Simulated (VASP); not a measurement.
# H2CClF (P2_1) in VASP: a series of runs

H2CClF is run at these levels: PBE; tasks: single point.

Everything below comes from runs of VASP 6.6.1. Logs are shortened: lines on timing, memory, paths and dates and some standing lists are left out, and cuts for length are marked.

## 1. The cell of the first run

It takes space group P2_1 (No. 4, monoclinic). Conventional cell: a = 4.920 Å, b = 4.065 Å, c = 6.755 Å, α = 90.00°, β = 107.86°, γ = 90.00°. Within 1.5 Å of H (site symmetry 1) lie 1 C at 1.09 Å. H (site symmetry 1) has 1 C at 1.09 Å within 1.5 Å. C (site symmetry 1) has 2 H at 1.09 Å and 1 F at 1.38 Å within 1.5 Å. Within 2.4 Å of Cl (site symmetry 1) lie 1 C at 1.79 Å and 2 H at 2.36 Å. Within 1.8 Å of F (site symmetry 1) lie 1 C at 1.38 Å.

## 2. Single point, PBE (biaxial xy strain -2.0%)

INCAR

```
SYSTEM = H2CClF
  ALGO = Normal
  EDIFF = 1E-6
  ENCUT = 520
  GGA = PE
  ISIF = 2
  ISMEAR = 0
  LASPH = .TRUE.
  LCHARG = .FALSE.
  LREAL = .FALSE.
  LWAVE = .FALSE.
  NBANDS = 31
  NELM = 100
  PREC = Accurate
  SIGMA = 0.01
```

KPOINTS

```
k-points
0
G
  4 4 2
  0 0 0
```

POSCAR

```
H2CClF
1.0
    4.9201880000      0.0000000000      0.0000000000
    0.0000000000      4.0647460000      0.0000000000
   -2.0720324488      0.0000000000      6.4288463713
H C Cl F
4 2 2 2
Direct
    0.2906065697      0.3992000413      0.1611451841
    0.7093934303      0.8992000413      0.8388548159
    0.5771436384      0.1015226723      0.2681527580
    0.4228563616      0.6015226723      0.7318472420
    0.3486858550      0.1413563817      0.1946253876
    0.6513141450      0.6413563817      0.8053746124
    0.1662622629     -0.0051833618      0.3685403124
    0.8337377371      0.4948166382      0.6314596876
    0.2605136246      0.9636042666      0.0117078867
    0.7394863754      0.4636042666      0.9882921133
```

Potentials or basis: VASP PAW PBE potentials, release 64 (H, C, Cl, F).

Run with:

```
$ cat potpaw_PBE.64/H/POTCAR potpaw_PBE.64/C/POTCAR potpaw_PBE.64/Cl/POTCAR potpaw_PBE.64/F/POTCAR > POTCAR
$ mpirun -np 1 vasp_std > vasp.out
```

OUTCAR:

```text
SYSTEM = H2CClF
   EDIFF = 1E-6
   ENCUT = 520
   GGA = PE
   ISIF = 2
   ISMEAR = 0
   LASPH = .TRUE.
   LREAL = .FALSE.
   NELM = 100
   PREC = Accurate

 ion  position               nearest neighbor table
   1  0.291  0.399  0.161-   5 1.09
   2  0.709  0.899  0.839-   6 1.09
   3  0.577  0.102  0.268-   5 1.09
   4  0.423  0.602  0.732-   6 1.09
   5  0.349  0.141  0.195-   1 1.09   3 1.09   9 1.38   7 1.79
   6  0.651  0.641  0.805-   2 1.09   4 1.09  10 1.38   8 1.79
   7  0.166  0.995  0.369-   5 1.79
   8  0.834  0.495  0.631-   6 1.79
   9  0.261  0.964  0.012-   5 1.38
  10  0.739  0.464  0.988-   6 1.38

  LATTYP: Found a simple monoclinic cell.
 ALAT       =     4.9201880000
 B/A-ratio  =     0.8261363184
 C/A-ratio  =     1.3728151100
 COS(beta)  =    -0.3067628785

  Lattice vectors:

 A1 = (   4.9201880000,   0.0000000000,   0.0000000000)
 A2 = (   0.0000000000,   4.0647460000,   0.0000000000)
 A3 = (  -2.0720324488,   0.0000000000,   6.4288463713)

Analysis of symmetry for initial positions (statically):
=====================================================================
 Subroutine PRICEL returns:
 Original cell was already a primitive cell.

 Routine SETGRP: Setting up the symmetry group for a
 simple monoclinic supercell.

 Subroutine GETGRP returns: Found  2 space group operations
 (whereof  1 operations were pure point group operations)
 out of a pool of  4 trial point group operations.

The static configuration has the point symmetry C_1 .
 The point group associated with its full space group is C_2 .

Analysis of symmetry for dynamics (positions and initial velocities):
=====================================================================
 Subroutine PRICEL returns:
 Original cell was already a primitive cell.

 Routine SETGRP: Setting up the symmetry group for a
 simple monoclinic supercell.

 Subroutine GETGRP returns: Found  2 space group operations
 (whereof  1 operations were pure point group operations)
 out of a pool of  4 trial point group operations.

The dynamic configuration has the point symmetry C_1 .
 The point group associated with its full space group is C_2 .

 Subroutine INISYM returns: Found  2 space group operations
 (whereof  1 operations are pure point group operations),
 and found     1 'primitive' translations

----------------------------------------------------------------------------------------

                                     Primitive cell

  volume of cell :     128.5725

  direct lattice vectors                    reciprocal lattice vectors
     4.920188000  0.000000000  0.000000000     0.203244266  0.000000000  0.065506110
     0.000000000  4.064746000  0.000000000     0.000000000  0.246017832  0.000000000
    -2.072032449  0.000000000  6.428846371     0.000000000  0.000000000  0.155548903

  length of vectors
     4.920188000  4.064746000  6.754508430     0.213539884  0.246017832  0.155548903

  position of ions in fractional coordinates (direct lattice)
     0.290606570  0.399200041  0.161145184
     0.709393430  0.899200041  0.838854816
     0.577143638  0.101522672  0.268152758
     0.422856362  0.601522672  0.731847242
     0.348685855  0.141356382  0.194625388
     0.651314145  0.641356382  0.805374612
     0.166262263  0.994816638  0.368540312
     0.833737737  0.494816638  0.631459688
     0.260513625  0.963604267  0.011707887
     0.739486375  0.463604267  0.988292113

  ion indices of the primitive-cell ions
   primitive index   ion index
                 1           1
                 2           2
                 3           3
                 4           4
                 5           5
                 6           6
                 7           7
                 8           8
                 9           9
                10          10

----------------------------------------------------------------------------------------

 KPOINTS: k-points

Automatic generation of k-mesh.
 Grid dimensions read from file:
 generate k-points for:    4    4    2

 Generating k-lattice:

  Cartesian coordinates                     Fractional coordinates (reciprocal lattice)
     0.050811067  0.000000000  0.016376527     0.250000000  0.000000000  0.000000000
     0.000000000  0.061504458  0.000000000     0.000000000  0.250000000  0.000000000
     0.000000000  0.000000000  0.077774451     0.000000000  0.000000000  0.500000000

  Length of vectors
     0.053384971  0.061504458  0.077774451

  Shift w.r.t. Gamma in fractional coordinates (k-lattice)
     0.000000000  0.000000000  0.000000000

 Subroutine IBZKPT returns following result:
 ===========================================

 Found     18 irreducible k-points:

 Following reciprocal coordinates:
            Coordinates               Weight
  0.000000  0.000000  0.000000      1.000000
  0.250000  0.000000 -0.000000      2.000000
  0.500000  0.000000 -0.000000      1.000000
  0.000000  0.250000  0.000000      2.000000
  0.250000  0.250000 -0.000000      4.000000
  0.500000  0.250000 -0.000000      2.000000
[... 10 lines left out ...]
  0.250000  0.500000  0.500000      2.000000
  0.500000  0.500000  0.500000      1.000000
   k-points           NKPTS =     18   k-points in BZ     NKDIM =     18   number of bands    NBANDS=     31
   number of dos      NEDOS =    301   number of ions     NIONS =     10
   total plane-waves  NPLWV =  60000
   dimension x,y,z NGX =    40 NGY =   30 NGZ =   50
   dimension x,y,z NGXF=    80 NGYF=   60 NGZF=  100
   ions per type =               4   2   2   2
   NGX,Y,Z   is equivalent  to a cutoff of  13.52, 12.27, 12.31 a.u.
   NGXF,Y,Z  is equivalent  to a cutoff of  27.03, 24.54, 24.61 a.u.
 SYSTEM =  H2CClF
   PREC   = accura    normal or accurate (medium, high low for compatibility)
   ISTART =      0    job   : 0-new  1-cont  2-samecut
   ICHARG =      2    charge: 1-file 2-atom 10-const
   ISPIN  =      1    spin polarized calculation?
   LNONCOLLINEAR =      F non collinear calculations
   LSORBIT =      F    spin-orbit coupling
   LASPH  =      T    aspherical Exc in radial PAW
   ENCUT  =  520.0 eV  38.22 Ry    6.18 a.u.   9.15  7.56 12.56*2*pi/ulx,y,z
   NELM   =    100;   NELMIN=  2; NELMDL= -5     # of ELM steps
   EDIFF  = 0.1E-05   stopping-criterion for ELM
   LREAL  =      F    real-space projection
   EDIFFG = 0.1E-04   stopping-criterion for IOM
   NSW    =      0    number of steps for IOM
   IBRION =     -1    ionic relax: 0-MD 1-quasi-New 2-CG
   NFREE  =      0    steps in history (QN), initial steepest desc. (CG)
   ISIF   =      2    stress and relaxation
   ISYM   =      2    0-nonsym 1-usesym 2-fastsym
   POTIM  = 0.5000    time-step for ionic-motion
   TEBEG  =    0.0;   TEEND  =   0.0 temperature during run
   PSTRESS=    0.0 pullay stress
   NELECT =      40.0000    total number of electrons
   NUPDOWN=      -1.0000    fix difference up-down
   EMIN   =  10.00;   EMAX   =-10.00  energy-range for DOS
   EFERMI =   0.00;   METHOD = LEGACY
   ISMEAR =     0;   SIGMA  =   0.01  broadening in eV -4-tet -1-fermi 0-gaus
   EFERMI_NEDOS =   21; number of points for ismear=-14 and -15
   IALGO  =     38    algorithm
   IMIX   =      4    mixing-type and parameters
     AMIX     =   0.40;   BMIX     =  1.00
     AMIX_MAG =   1.60;   BMIX_MAG =  1.00
  volume/ion in A,a.u.               =      12.86        86.77
  Fermi-wavevector in a.u.,A,eV,Ry     =   1.109291  2.096256 16.742326  1.230526
  Thomas-Fermi vector in A             =   2.245829
   LORBIT       =      0    0 simple, 1 ext, 2 COOP (PROOUT), +10 PAW based schemes
   GGA     = PE    functional components
   LHFCALC =     F    Hartree Fock is set to
   AEXX    =    0.0000 exact exchange contribution
   IVDW    =     0    specifies the selected vdW correction
   LEPSILON=     F    determine dielectric tensor
   LRPA    =     F    only Hartree local field effects (RPA)
 non-spin polarized calculation
 Gauss-broadening in eV      SIGMA  =   0.01
  energy-cutoff  :      520.00
  volume of cell :      128.57
 maximum number of plane-waves:      3496
 NGX is ok and might be reduce to    40
   NGX = 19   NGY = 15   NGZ = 25

 number of electron      40.0000005 magnetization

 Free energy of the ion-electron system (eV)
  ---------------------------------------------------
  ext. energy  EPLUGINS =         0.00000000
  ---------------------------------------------------
  free energy    TOTEN  =       -45.25259293 eV

  energy without entropy =      -45.25259293  energy(sigma->0) =      -45.25259293

 E-fermi :  -1.4346     XC(G=0):  -7.9782

 val. band max:       -1.5748119077   @ k =   0.5000   0.5000  -0.0000
 cond. band min:       4.4582842896   @ k =   0.5000   0.0000  -0.0000
 fundamental gap:      6.0330961974
 Fermi energy:        -1.4346419893

 k-point     1 :       0.0000    0.0000    0.0000
  band No.  band energies     occupation
      1     -25.3219      2.00000
      2     -25.1838      2.00000
      3     -16.2772      2.00000
      4     -16.0507      2.00000
      5     -11.4031      2.00000
      6     -11.1150      2.00000
[... 23 lines left out ...]
     30      10.7182      0.00000
     31      11.3572      0.00000

 k-point     2 :       0.2500    0.0000   -0.0000
  band No.  band energies     occupation
      1     -25.3020      2.00000
      2     -25.2036      2.00000
      3     -16.2309      2.00000
      4     -16.0622      2.00000
      5     -11.5135      2.00000
      6     -11.1266      2.00000
[... 23 lines left out ...]
     30      10.2422      0.00000
     31      10.4878      0.00000

 k-point     3 :       0.5000    0.0000   -0.0000
  band No.  band energies     occupation
      1     -25.2615      2.00000
      2     -25.2441      2.00000
      3     -16.1589      2.00000
      4     -16.0990      2.00000
      5     -11.6128      2.00000
      6     -11.1475      2.00000
[... 499 lines left out ...]
     30       9.4447      0.00000
     31      10.9660      0.00000

 k-point    18 :       0.5000    0.5000    0.5000
  band No.  band energies     occupation
      1     -25.2407      2.00000
      2     -25.2407      2.00000
      3     -16.0592      2.00000
      4     -16.0592      2.00000
      5     -11.4645      2.00000
      6     -11.4645      2.00000
[... 23 lines left out ...]
     30       9.0373      0.00000
     31      10.9016      0.00000

------------------------ aborting loop because EDIFF is reached ----------------------------------------

  FORCE on cell =-STRESS in cart. coord.  units (eV):
  Direction    XX          YY          ZZ          XY          YZ          ZX
  --------------------------------------------------------------------------------------
  -------------------------------------------------------------------------------------
  Total        1.0705457      1.4865471      1.7906756      0.0000000      0.0000000      0.1895791
  in kB       13.3403630     18.5242702     22.3140986      0.0000000      0.0000000      2.3623971
  external PRESSURE =      18.0595772 kB  Pullay stress =       0.0000000 kB

 VOLUME and BASIS-vectors are now :
 -----------------------------------------------------------------------------
  energy-cutoff  :      520.00
  volume of cell :      128.57
      direct lattice vectors                 reciprocal lattice vectors
     4.920188000  0.000000000  0.000000000     0.203244266  0.000000000  0.065506110
     0.000000000  4.064746000  0.000000000     0.000000000  0.246017832  0.000000000
    -2.072032449  0.000000000  6.428846371     0.000000000  0.000000000  0.155548903

 POSITION                                       TOTAL-FORCE (eV/Angst)
 -----------------------------------------------------------------------------------
      1.09594      1.62265      1.03598        -0.001366      0.010233     -0.004408
      1.75221      3.65502      5.39287         0.001366      0.010233      0.004408
      2.28403      0.41266      1.72391         0.010344     -0.000877      0.001880
      0.56412      2.44504      4.70493        -0.010344     -0.000877     -0.001880
      1.31233      0.57458      1.25122        -0.068552      0.133315      0.345823
      1.53583      2.60695      5.17763         0.068552      0.133315     -0.345823
      0.05441      4.04368      2.36929         0.069375      0.033504     -0.058109
      2.79374      2.01130      4.05956        -0.069375      0.033504      0.058109
      1.25752      3.91681      0.07527        -0.010090     -0.176175     -0.288499
      1.59064      1.88443      6.35358         0.010090     -0.176175      0.288499
 -----------------------------------------------------------------------------------
    total drift:                                0.000001      0.000109     -0.000003

  FREE ENERGIE OF THE ION-ELECTRON SYSTEM (eV)
  ---------------------------------------------------
  free  energy   TOTEN  =       -45.2525929328 eV

  energy  without entropy=      -45.2525929328  energy(sigma->0) =      -45.25259293
```

Run time: 52 s. Hardware: 1 thread of AMD EPYC 7R43 (Zen 3), shared host; peak memory 0.22 GiB.

Results:

| Quantity | Value |
| --- | --- |
| Free energy | -45.2526 eV |
| Pressure | 1.8 GPa |
| Largest force | 0.377 eV/Å |
| Band gap on the k mesh | 6.03 eV (least direct gap 6.10 eV) |

Forces on the atoms (eV/Å):
```
H   -0.001  0.010 -0.004
H    0.001  0.010  0.004
H    0.010 -0.001  0.002
H   -0.010 -0.001 -0.002
C   -0.069  0.133  0.346
C    0.069  0.133 -0.346
Cl   0.069  0.034 -0.058
Cl  -0.069  0.034  0.058
F   -0.010 -0.176 -0.288
F    0.010 -0.176  0.288
```

Stress tensor (GPa, compression positive):
```
1.33 0.00 0.24
0.00 1.85 0.00
0.24 0.00 2.23
```

Caveat: the k points lie up to 0.49 Å⁻¹ apart; the cell differs from its parent crystal (biaxial xy strain -2.0%); this functional lacks dispersion, which holds the molecules together, so the pressure and a relaxed volume are unreliable. A k mesh can miss the band edges.

## 3. Single point, PBE (strain -0.5%)

INCAR

```
SYSTEM = H2CClF
PREC = Accurate
ENCUT = 520
EDIFF = 1E-7
ISMEAR = 0
SIGMA = 0.01
LREAL = .FALSE.
LASPH = .TRUE.
NELM = 60
ALGO = Normal
ISIF = 2
LWAVE = .FALSE.
LCHARG = .TRUE.
GGA = PE
LELF = .TRUE.
LVHAR = .TRUE.
NBANDS = 31
```

KPOINTS

```
Automatic mesh
0
G
  4 4 2
  0 0 0
```

POSCAR

```
H2CClF
1.0
    4.9954970000      0.0000000000      0.0000000000
    0.0000000000      4.1269615000      0.0000000000
   -2.1037472312      0.0000000000      6.3967021394
H C Cl F
4 2 2 2
Direct
    0.2861142982      0.3935428942      0.1565139926
    0.7138857018      0.8935428942      0.8434860074
    0.5718836547      0.1059810211      0.2703670354
    0.4281163453      0.6059810211      0.7296329646
    0.3461729266      0.1410139240      0.1940597987
    0.6538270734      0.6410139240      0.8059402013
    0.1659346457      0.0001759731      0.3684815870
    0.8340653543      0.5001759731      0.6315184130
    0.2627279128      0.9597861875      0.0125823776
    0.7372720872      0.4597861875      0.9874176224
```

Potentials or basis: VASP PAW PBE potentials, release 64 (H, C, Cl, F).

Run with:

```
$ cat potpaw_PBE.64/H/POTCAR potpaw_PBE.64/C/POTCAR potpaw_PBE.64/Cl/POTCAR potpaw_PBE.64/F/POTCAR > POTCAR
$ mpirun -np 1 vasp_std > vasp.out
```

Run time: 75 s. Hardware: 1 thread of AMD EPYC 7R43 (Zen 3), shared host; peak memory 0.23 GiB.

The run converged. Its results:

```
Free energy            : -45.2857 eV
Pressure               : 1.5 GPa
Largest force          : 0.376 eV/Å
Band gap on the k mesh : 6.05 eV (least direct gap 6.10 eV)
```

Forces on the atoms (eV/Å):
```
H    0.002  0.009 -0.004
H   -0.002  0.009  0.004
H    0.011  0.002  0.000
H   -0.011  0.002  0.000
C   -0.073  0.138  0.342
C    0.073  0.138 -0.342
Cl   0.068  0.031 -0.056
Cl  -0.068  0.031  0.056
F   -0.007 -0.181 -0.284
F    0.007 -0.181  0.284
```

Stress tensor (GPa, compression positive):
```
1.02 0.00 0.22
0.00 1.55 0.00
0.22 0.00 1.97
```

Levels at points of the mesh, in eV from the valence-band top:
```csv
k point,band 17,band 18,band 19,band 20,band 21,band 22,band 23,band 24
"(0.00, 0.00, 0.00)",-0.79,-0.76,-0.75,-0.27,6.40,6.63,7.13,8.24
"(0.50, 0.00, 0.00)",-0.71,-0.58,-0.20,-0.06,6.05,6.77,7.04,8.03
"(0.00, 0.50, 0.00)",-0.83,-0.83,-0.34,-0.34,6.48,6.48,7.98,7.98
"(0.50, 0.50, 0.00)",-0.85,-0.85,0.00,0.00,6.60,6.60,7.58,7.58
"(0.00, 0.00, 0.50)",-0.92,-0.64,-0.64,-0.30,6.48,6.49,7.36,7.68
"(0.50, 0.00, 0.50)",-0.85,-0.57,-0.14,-0.11,6.19,6.66,7.83,8.31
"(0.00, 0.50, 0.50)",-0.93,-0.93,-0.35,-0.35,6.65,6.65,8.03,8.03
"(0.50, 0.50, 0.50)",-0.78,-0.78,-0.01,-0.01,6.58,6.58,7.84,7.84
```

Caveat: the k points lie up to 0.49 Å⁻¹ apart; the cell differs from its parent crystal (strain -0.5%); this functional lacks dispersion, which holds the molecules together, so the pressure and a relaxed volume are unreliable.

(Part 1 of 2 ends here.)
